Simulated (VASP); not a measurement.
# BaScO2F in VASP 6.6.1, single-point calculation

INCAR

```
SIGMA = 0.02
LWAVE = .FALSE.
NSW = 0
EDIFF = 1E-7
GGA = PE
IBRION = -1
NBANDS = 28
LREAL = .FALSE.
LASPH = .TRUE.
PREC = Accurate
NELM = 82
ENCUT = 520
ISMEAR = -5
ISIF = 2
LCHARG = .FALSE.
```

KPOINTS

```
KPOINTS created by Atomic Simulation Environment
0
Gamma
2 1 1
0 0 0
```

POSCAR

```
Ba Sc O  F
 1.0000000000000000
     4.1635583613192075   -0.0000000000000000    0.0000000000000000
    -0.0000000000000000    4.1635583613192075    0.0000000000000000
     0.0000000000000000    0.0000000000000000    4.1612342150243942
 Ba  Sc  O   F
   1   1   2   1
Cartesian
  2.0817791806596038  2.0817791806596038  2.0806171075121971
  0.0000000000000000 -0.0000000000000000  0.0000000000000000
  2.0817791806596038 -0.0000000000000000  0.0000000000000000
 -0.0000000000000000  2.0817791806596038  0.0000000000000000
  0.0000000000000000 -0.0000000000000000  2.0806171075121971
```

The recommended PBE PAW datasets give the neutral cell 40 valence electrons.

Command

```
mpirun -np 1 vasp_std
```

Standard output (part)

```
POSCAR found type information on POSCAR BaScO F
 POSCAR found :  4 types and       5 ions
 LDA part: xc-table for (Slater+PW92), standard interpolation
|     Your reciprocal lattice and k-lattice belong to different lattice       |
|     classes:                                                                |
|        The reciprocal lattice is simple tetragonal,                         |
|        whereas your k-lattice is simple orthorhombic.                       |
|     Results are often still useful ...                                      |
|     EEEEEEE  RRRRRR   RRRRRR   OOOOOOO  RRRRRR      ###     ###     ###     |
|     E        R     R  R     R  O     O  R     R     ###     ###     ###     |
|     E        R     R  R     R  O     O  R     R     ###     ###     ###     |
|     EEEEE    RRRRRR   RRRRRR   O     O  RRRRRR       #       #       #      |
|     E        R    R   R    R   O     O  R    R      ###     ###     ###     |
|     EEEEEEE  R     R  R     R  OOOOOOO  R     R     ###     ###     ###     |
|     IBZKPT: tetrahedron method fails for NKPT<4. NKPT = 2                   |
|       ---->  I REFUSE TO CONTINUE WITH THIS SICK JOB ... BYE!!! <----       |
```

VASP stopped before the first electronic step.

**Question.** Why shouldn't this run be trusted?

**Answer.** Tetrahedra on too few k points. VASP stopped before the first electronic step.

Cost: the VASP run behind this (5 atoms in its input) lasted 0.9 s of wall time on one MPI rank of Intel Xeon Platinum 8488C. The host was shared with other jobs.
